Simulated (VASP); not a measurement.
Set up this calculation in VASP 6.6.1, as the native input.

| Item | Value |
| --- | --- |
| Task | single point |
| Functional | PBEsol |
| Potentials or basis | VASP PAW PBE potentials, release 64 (Ru_pv, V_sv) |
| Cutoff | 900 eV |
| k mesh | 19 × 19 × 19 |
| Occupations | fermi-dirac, width 0.05 eV |
| Spin | collinear spin, ferromagnetic start |
| Starting moments | [1.0, 2.0] μB |
| Further INCAR settings | ADDGRID = False; ALGO = Normal; EDIFF = 1e-08; NBANDS = 24 |

The structure of VRu lies in POSCAR:

```
VRu
1.0
    2.9900000000      0.0000000000      0.0000000000
    0.0000000000      2.9900000000      0.0000000000
    0.0000000000      0.0000000000      2.9900000000
Ru V
1 1
Direct
    0.0000000000      0.0000000000      0.0000000000
    0.5000000000      0.5000000000      0.5000000000
```

The input as run:

INCAR

```
ADDGRID  = False        
ALGO     = Normal         # electronic algorithm
EDIFF    = 1E-8           # SCF threshold, eV
ENCUT    = 900            # plane-wave cutoff, eV
GGA      = PS             # functional
ISIF     = 2              # what is computed and relaxed
ISMEAR   = -1             # smearing method
ISPIN    = 2              # spin polarisation
LASPH    = True           # aspherical terms in the spheres
LCHARG   = False          # write CHGCAR
LMAXMIX  = 4              # l up to which the mixer works
LORBIT   = 11             # projections on sites
LREAL    = False          # projectors in reciprocal space
LWAVE    = False          # write WAVECAR
MAGMOM   = 1 2            # initial moments
NBANDS   = 24             # bands
NELM     = 100            # most SCF steps
PREC     = Accurate       # precision mode
SIGMA    = 0.05           # smearing width, eV
```

KPOINTS

```
k-points
0
Gamma
  19 19 19
```

Potentials or basis: VASP PAW PBE potentials, release 64 (Ru_pv, V_sv).

Launch:

```bash
$ cat potpaw_PBE.64/Ru_pv/POTCAR potpaw_PBE.64/V_sv/POTCAR > POTCAR
$ mpirun -np 1 vasp_std > vasp.out
```

It gave:

| Quantity | Value |
| --- | --- |
| Pressure | -4.9 GPa |
| Band gap on the k mesh | none (metal or under the smearing width) |
| Net moment | 0.00 μB per cell |
| Valence electrons inside the program's atomic spheres | Ru 12.72; V 11.61 |

Caveat: the PAW data sets were made with another functional, which shifts forces and pressure a little.

It took 27 min on 1 thread of Intel(R) Xeon(R) Platinum 8175M CPU @ 2.50GHz (Skylake/Cascade Lake), on a shared host, peak memory 0.57 GiB.
